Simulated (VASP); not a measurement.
# MoSe2: the band gap up a ladder of functionals

How far up the ladder of functionals must one climb to get the gap of MoSe2 right? The levels: LDA, PBE, TB-mBJ, AM05, HSE06, PBE-EpsX, PBE0, PBE + SOC and TB-mBJ + SOC. The start is a cell from a database of measured crystal structures.

Method: LDA; plane waves and PAW (Mo_sv, Se), in the first sound run; inputs show where later runs differ, in VASP 6.6.1.

**Measured values to reproduce.**

For MoSe2, 2H (commercial single crystal, 300 K), “Raman Scattering with infrared excitation resonant with MoSe2 indirect band gap” (2022, arxiv:2208.02505) gives, by FTIR transmission, Tauc procedure: band gap (indirect gap from Tauc analysis of absorbance) 1.16 ± 0.02 eV [Tauc extrapolation of absorbance; indirect phonon-assisted edge, differs from the PL …].

The database entry behind the starting cell has ideal inner coordinates that were not refined, so it need not match the best structure at ambient conditions.

## (1) The starting structure

It takes space group P6_3/mmc (No. 194, hexagonal). Conventional cell: a = 3.288 Å, b = 3.288 Å, c = 12.900 Å, α = 90.00°, β = 90.00°, γ = 120.00°. Nearest to Mo lie 6 Se at 2.49 Å. Nearest to Se lie 3 Mo at 2.49 Å. Farther neighbours and most contacts between anions are not listed.

## (2) Bands with LDA, k 5×5×1

The mesh alone shows little of the dispersion and can miss band extrema, so KPOINTS_OPT adds a path through the symmetry points after the self-consistent cycle. LDA, the lowest rung, knows the local density alone.

Input file INCAR:

```
SYSTEM = MoSe2
PREC = Accurate
ENCUT = 400
EDIFF = 1E-06
NELM = 100
ISMEAR = 0
SIGMA = 0.02
LREAL = .FALSE.
ALGO = Normal
GGA = CA
NBANDS = 42
LASPH = .TRUE.
LORBIT = 11
LWAVE = .FALSE.
LCHARG = .FALSE.
KPAR = 2
NCORE = 4
```

Input file POSCAR:

```
MoSe2
1.0
    3.2880000000      0.0000000000      0.0000000000
   -1.6440000000      2.8474915276      0.0000000000
    0.0000000000      0.0000000000     12.9000000000
Mo Se
2 4
Direct
    0.3333333333      0.6666666667      0.2500000000
    0.6666666667      0.3333333333      0.7500000000
    0.3333333333      0.6666666667      0.6250000000
    0.6666666667      0.3333333333      0.1250000000
    0.3333333333      0.6666666667      0.8750000000
    0.6666666667      0.3333333333      0.3750000000
```

Input file KPOINTS:

```
Automatic mesh
0
Gamma
5 5 1
0 0 0
```

Input file KPOINTS_OPT:

```
Line mode
16
Line-mode
Reciprocal
  0.00000000   0.00000000   0.00000000 GAMMA
  0.50000000   0.00000000   0.00000000 M

  0.50000000   0.00000000   0.00000000 M
  0.33333333   0.33333333   0.00000000 K

  0.33333333   0.33333333   0.00000000 K
  0.00000000   0.00000000   0.00000000 GAMMA

  0.00000000   0.00000000   0.00000000 GAMMA
  0.00000000   0.00000000   0.50000000 A

  0.00000000   0.00000000   0.50000000 A
  0.50000000   0.00000000   0.50000000 L

  0.50000000   0.00000000   0.50000000 L
  0.33333333   0.33333333   0.50000000 H

  0.33333333   0.33333333   0.50000000 H
  0.00000000   0.00000000   0.50000000 A

  0.50000000   0.00000000   0.50000000 L
  0.50000000   0.00000000   0.00000000 M

  0.33333333   0.33333333   0.00000000 K
  0.33333333   0.33333333   0.50000000 H
```

PAW data sets: Mo_sv and Se (PBE family, release 64).

Command:

```sh
$ mpirun -np 8 vasp_std
```

Numbers of over 12 decimals in the logs are rounded to 6 here.

The log of the run:

```text
[banner, memory and clock lines left out]
running    8 mpi-ranks, on    1 nodes
 distrk:  each k-point on    4 cores,    2 groups
 distr:  one band on    4 cores,    1 groups

 POSCAR found type information on POSCAR MoSe
 POSCAR found :  2 types and       6 ions
|                                                                             |
|               ----> ADVICE to this user running VASP <----                  |
|                                                                             |
|     You enforced a specific xc type in the INCAR file but a different       |
|     [... a line on the potential file left out ...]
|     I HOPE YOU KNOW WHAT YOU ARE DOING!                                     |
|                                                                             |

 LDA part: xc-table for (Slater(with rela. corr.)+CA(PZ))
 , standard interpolation
 POSCAR, INCAR and KPOINTS ok, starting setup
 FFT: planning ... GRIDC
 FFT: planning ... GRID_SOFT
 FFT: planning ... GRID
 WAVECAR not read
 entering main loop
       N       E                     dE             d eps       ncg     rms          rms(c)
DAV:   1     0.357525537425E+03    0.35753E+03   -0.24034E+04   460   0.931E+02
DAV:   2    -0.305073211693E+02   -0.38803E+03   -0.37456E+03   510   0.282E+02
DAV:   3    -0.474225001100E+02   -0.16915E+02   -0.16671E+02   502   0.543E+01
DAV:   4    -0.476027854368E+02   -0.18029E+00   -0.18006E+00   488   0.582E+00
DAV:   5    -0.476041775176E+02   -0.13921E-02   -0.13915E-02   518   0.534E-01    0.294E+01
DAV:   6    -0.460368626724E+02    0.15673E+01   -0.66330E+00   440   0.157E+01    0.767E+00
DAV:   7    -0.457075887706E+02    0.32927E+00   -0.40183E+00   424   0.108E+01    0.741E+00
DAV:   8    -0.453181908707E+02    0.38940E+00   -0.59101E-01   462   0.467E+00    0.171E+00
DAV:   9    -0.453181071492E+02    0.83721E-04   -0.85716E-02   474   0.114E+00    0.102E+00
DAV:  10    -0.453149222198E+02    0.31849E-02   -0.11654E-02   478   0.606E-01    0.111E-01
DAV:  11    -0.453149478338E+02   -0.25614E-04   -0.57442E-04   488   0.102E-01    0.525E-02
DAV:  12    -0.453149472480E+02    0.58581E-06   -0.32846E-05   476   0.256E-02    0.196E-02
DAV:  13    -0.453149487270E+02   -0.14791E-05   -0.13543E-05   472   0.168E-02    0.185E-02
DAV:  14    -0.453149480917E+02    0.63530E-06   -0.29889E-06   400   0.898E-03
   1 F= -.45314948E+02 E0= -.45314948E+02  d E =-.124798E-46
 Start KPOINTS_OPT (optional k-point list driver)
k-point batch [1-5\144]
       N       E                     dE             ncg
DAV:   1    -0.465468724108E+03   -0.92499E+03      468
DAV:   2    -0.255153037311E+04   -0.20861E+04      534
DAV:   3    -0.263740918838E+04   -0.85879E+02      500
DAV:   4    -0.263839780361E+04   -0.98862E+00      512
DAV:   5    -0.263840673671E+04   -0.89331E-02      504
DAV:   6    -0.263840687030E+04   -0.13358E-03      520
DAV:   7    -0.263840687299E+04   -0.26902E-05      512
DAV:   8    -0.263840687304E+04   -0.57626E-07      368
[...]
k-point batch [141-144\144]
       N       E                     dE             ncg
DAV:   1     0.115383753683E+04   -0.79559E+04      384
DAV:   2    -0.338944944776E+03   -0.14928E+04      386
DAV:   3    -0.402489748959E+03   -0.63545E+02      392
DAV:   4    -0.403106066387E+03   -0.61632E+00      376
DAV:   5    -0.403110524612E+03   -0.44582E-02      382
DAV:   6    -0.403110583495E+03   -0.58883E-04      376
DAV:   7    -0.403110584538E+03   -0.10432E-05      340
DAV:   8    -0.403110584576E+03   -0.38271E-07      280
```

Run time: 20 s. Hardware: 8 MPI ranks of Intel Xeon 6975P-C (Granite Rapids), shared host; peak memory 1.1 GiB.

Lines that name or quote the potential files are left out of all logs, and their timing lines are given in words.

From OUTCAR (step 2):

```text
ion  position               nearest neighbor table
   1  0.333  0.667  0.250-   4 2.49   6 2.49   4 2.49   6 2.49   4 2.49   6 2.49
   2  0.667  0.333  0.750-   3 2.49   5 2.49   3 2.49   5 2.49   3 2.49   5 2.49
   3  0.333  0.667  0.625-   2 2.49   2 2.49   2 2.49
   4  0.667  0.333  0.125-   1 2.49   1 2.49   1 2.49
   5  0.333  0.667  0.875-   2 2.49   2 2.49   2 2.49
   6  0.667  0.333  0.375-   1 2.49   1 2.49   1 2.49

  LATTYP: Found a hexagonal cell.
 ALAT       =     3.2880000000
 C/A-ratio  =     3.9233576642

 Subroutine GETGRP returns: Found 24 space group operations
 (whereof 12 operations were pure point group operations)

The static configuration has the point symmetry D_3d.
 The point group associated with its full space group is D_6h.

 Found      5 irreducible k-points:

   k-points           NKPTS =      5   k-points in BZ     NKDIM =      5   number of bands    NBANDS=     42

   dimension x,y,z NGX =    24 NGY =   24 NGZ =   84
   dimension x,y,z NGXF=    48 NGYF=   48 NGZF=  168

   ENCUT  =  400.0 eV  29.40 Ry    5.42 a.u.   5.36  5.36 21.04*2*pi/ulx,y,z

   NELECT =      52.0000    total number of electrons

 k-points in reciprocal lattice and weights: Automatic mesh
   0.00000000  0.00000000  0.00000000       0.040
   0.20000000  0.00000000  0.00000000       0.240
   0.40000000  0.00000000  0.00000000       0.240
   0.20000000  0.20000000  0.00000000       0.240
   0.40000000  0.20000000  0.00000000       0.240

 average (electrostatic) potential at core
       1 -75.2514       2 -75.2514       3 -51.8819       4 -51.8819       5 -51.8819
       6 -51.8819

 E-fermi :   6.5243

 k-point     1 :       0.0000    0.0000    0.0000
  band No.  band energies     occupation
    ...
     22       4.4708      2.00000
     23       4.4708      2.00000
     24       5.1943      2.00000
     25       5.4631      2.00000
     26       6.3240      2.00000
     27       8.7167      0.00000
     28       8.7167      0.00000
     29       8.7671      0.00000
     30       8.7671      0.00000
     31       9.0095      0.00000
    ...

 k-point     2 :       0.2000    0.0000    0.0000
  band No.  band energies     occupation
    ...
     22       3.9254      2.00000
     23       4.4172      2.00000
     24       5.1117      2.00000
     25       5.3259      2.00000
     26       5.3709      2.00000
     27       7.6388      0.00000
     28       8.1111      0.00000
     29       8.2804      0.00000
     30       8.4047      0.00000
     31       8.5139      0.00000
    ...

 k-point     3 :       0.4000    0.0000    0.0000
  band No.  band energies     occupation
    ...
     22       4.2819      2.00000
     23       4.7053      2.00000
     24       4.7789      2.00000
     25       4.9397      2.00000
     26       4.9585      2.00000
     27       7.6805      0.00000
     28       7.7799      0.00000
     29       7.7820      0.00000
     30       8.2944      0.00000
     31       8.8330      0.00000
    ...

  Total       -0.4191066     -0.4191066      3.8316401      0.0000000     -0.0000000      0.0000000
  in kB       -5.5596970     -5.5596970     50.8289729      0.0000000     -0.0000000      0.0000000
  external PRESSURE =      13.2365263 kB  Pullay stress =       0.0000000 kB

  energy-cutoff  :      400.00
  volume of cell :      120.78
      direct lattice vectors                 reciprocal lattice vectors
     3.288000000  0.000000000  0.000000000     0.304136253  0.175593148  0.000000000
    -1.644000000  2.847491528  0.000000000     0.000000000  0.351186295  0.000000000
     0.000000000  0.000000000 12.900000000     0.000000000  0.000000000  0.077519380

 POSITION                                       TOTAL-FORCE (eV/Angst)
 -----------------------------------------------------------------------------------
     -0.00000      1.89833      3.22500        -0.000000      0.000000      0.000000
      1.64400      0.94916      9.67500         0.000000     -0.000000      0.000000
     -0.00000      1.89833      8.06250        -0.000000     -0.000000     -0.673275
      1.64400      0.94916      1.61250        -0.000000      0.000000     -0.673275
     -0.00000      1.89833     11.28750         0.000000     -0.000000      0.673275
      1.64400      0.94916      4.83750        -0.000000      0.000000      0.673275
 -----------------------------------------------------------------------------------
    total drift:                               -0.000000      0.000000     -0.000000

  FREE ENERGIE OF THE ION-ELECTRON SYSTEM (eV)
  ---------------------------------------------------
  free  energy   TOTEN  =       -45.3149480917 eV

  energy  without entropy=      -45.3149480917  energy(sigma->0) =      -45.31494809

 total charge
# of ion       s       p       d       tot
------------------------------------------
    1        2.287   6.201   4.038  12.527
    2        2.287   6.201   4.038  12.527
    3        1.482   2.344   0.071   3.897
    4        1.482   2.344   0.071   3.897
    5        1.482   2.344   0.071   3.897
    6        1.482   2.344   0.071   3.897
--------------------------------------------------
tot         10.504  21.780   8.359  40.642

[... 2 further parts left out ...]
```

Spin-orbit coupling is off here; it would split degenerate levels. The PAW data sets were made with PBE, though LDA sets exist; this is a small mismatch.

Numbers from this step:

```
SCF cycles                        : 14
electrons                         : 52
bands                             : 42
irreducible k-points              : 5
symmetry operations               : 24
free energy (TOTEN)               : -45.31 eV
Fermi energy                      : 6.524 eV
pressure                          : 1.324 GPa
metallic                          : no
least gap on mesh and path        : 0.7898 eV
least direct gap on mesh and path : 1.375 eV
valence top at k                  : 0, 0, 0
conduction bottom at k            : 0.1778, 0.1778, 0
least direct gap at k             : 0.3333, 0.3333, 0
```

Electronic bands along the path, in eV, zero at the valence-band top; v1 is the highest filled band, c1 the lowest empty one:

```csv
point,v4,v3,v2,v1,c1,c2,c3,c4
Γ,-1.85,-1.13,-0.86,0.00,2.39,2.39,2.44,2.44
0.47 of the way,-2.03,-1.32,-1.21,-1.19,1.17,1.80,1.84,2.02
M,-1.40,-1.33,-1.23,-1.20,1.33,1.38,1.69,1.96
0.53 of the way,-2.52,-2.11,-0.96,-0.77,1.20,1.30,2.08,2.21
K,-2.45,-2.45,-0.71,-0.52,0.85,0.85,1.68,2.64
0.53 of the way,-1.53,-1.33,-1.30,-1.17,0.88,1.57,1.65,1.66
Γ,-1.85,-1.13,-0.86,0.00,2.39,2.39,2.44,2.44
0.53 of the way,-1.86,-1.72,-0.47,-0.05,2.40,2.40,2.43,2.43
A,-1.87,-1.87,-0.20,-0.20,2.41,2.41,2.41,2.41
0.47 of the way,-1.76,-1.76,-1.17,-1.17,1.49,1.49,1.90,1.90
L,-1.30,-1.30,-1.27,-1.27,1.36,1.36,1.84,1.84
0.47 of the way,-2.35,-2.35,-0.89,-0.89,1.31,1.31,2.03,2.03
H,-2.60,-2.60,-0.63,-0.63,0.85,0.85,2.15,2.15
0.47 of the way,-1.54,-1.54,-1.33,-1.33,1.11,1.11,1.71,1.71
A,-1.87,-1.87,-0.20,-0.20,2.41,2.41,2.41,2.41
jump to L,-1.30,-1.30,-1.27,-1.27,1.36,1.36,1.84,1.84
0.47 of the way,-1.37,-1.31,-1.24,-1.23,1.34,1.37,1.74,1.92
M,-1.40,-1.33,-1.23,-1.20,1.33,1.38,1.69,1.96
jump to K,-2.45,-2.45,-0.71,-0.52,0.85,0.85,1.68,2.64
0.47 of the way,-2.51,-2.51,-0.69,-0.55,0.85,0.85,1.80,2.56
H,-2.60,-2.60,-0.63,-0.63,0.85,0.85,2.15,2.15
```

Of the projections kept (Mo, Se), the largest for each band there; the rest of the weight can lie on other orbitals:

```csv
point,v4,v3,v2,v1,c1,c2,c3,c4
Γ,Mo 0.66,Mo 0.85,Se 0.95,Mo 0.73,Se 0.60,Se 0.60,Se 0.62,Se 0.62
M,Se 0.82,Mo 0.63,Mo 0.73,Se 0.80,Mo 0.95,Mo 0.94,Mo 0.92,Mo 0.91
K,Se 0.62,Se 0.62,Mo 0.86,Mo 0.83,Mo 0.92,Mo 0.92,Mo 0.76,Mo 0.81
Γ,Mo 0.66,Mo 0.85,Se 0.95,Mo 0.73,Se 0.60,Se 0.60,Se 0.62,Se 0.62
A,Mo 0.66,Mo 0.66,Mo 0.65,Mo 0.65,Se 0.61,Se 0.61,Se 0.61,Se 0.61
L,Se 0.81,Se 0.81,Mo 0.68,Mo 0.68,Mo 0.95,Mo 0.95,Mo 0.92,Mo 0.92
```

Force by atom:

```csv
atom,x (eV/Å),y (eV/Å),z (eV/Å),size
Mo1,0.000,0.000,0.000,0.000
Mo2,0.000,0.000,0.000,0.000
Se3,0.000,0.000,-0.673,0.673
Se4,0.000,0.000,-0.673,0.673
Se5,0.000,0.000,0.673,0.673
Se6,0.000,0.000,0.673,0.673
```

The gap is 0.79 eV, indirect, from Γ to a point between the labelled ones. The gap lies -0.37 eV from the measured 1.16 eV.

(Continued in part 2 of 6.)

[Lines on the potential files, build, host, timing and source positions are cut from VASP's logs without a mark.]

[Logs are printed without paths, hosts, clocks, repeated set-up lines and the standing remarks that a program may print on its own settings, such as how far it seeks lower states.]

[Hosts, paths, dates, database ids (printed as entryN), source tags and the programs' standing remarks are cut or masked in the printed files.]

[A measured line is paired with the nearest computed mode of its activity, which favours agreement.]

[In band tables of VASP the shares of atoms and orbitals are scaled to a sum of 1 inside the atoms' spheres.]
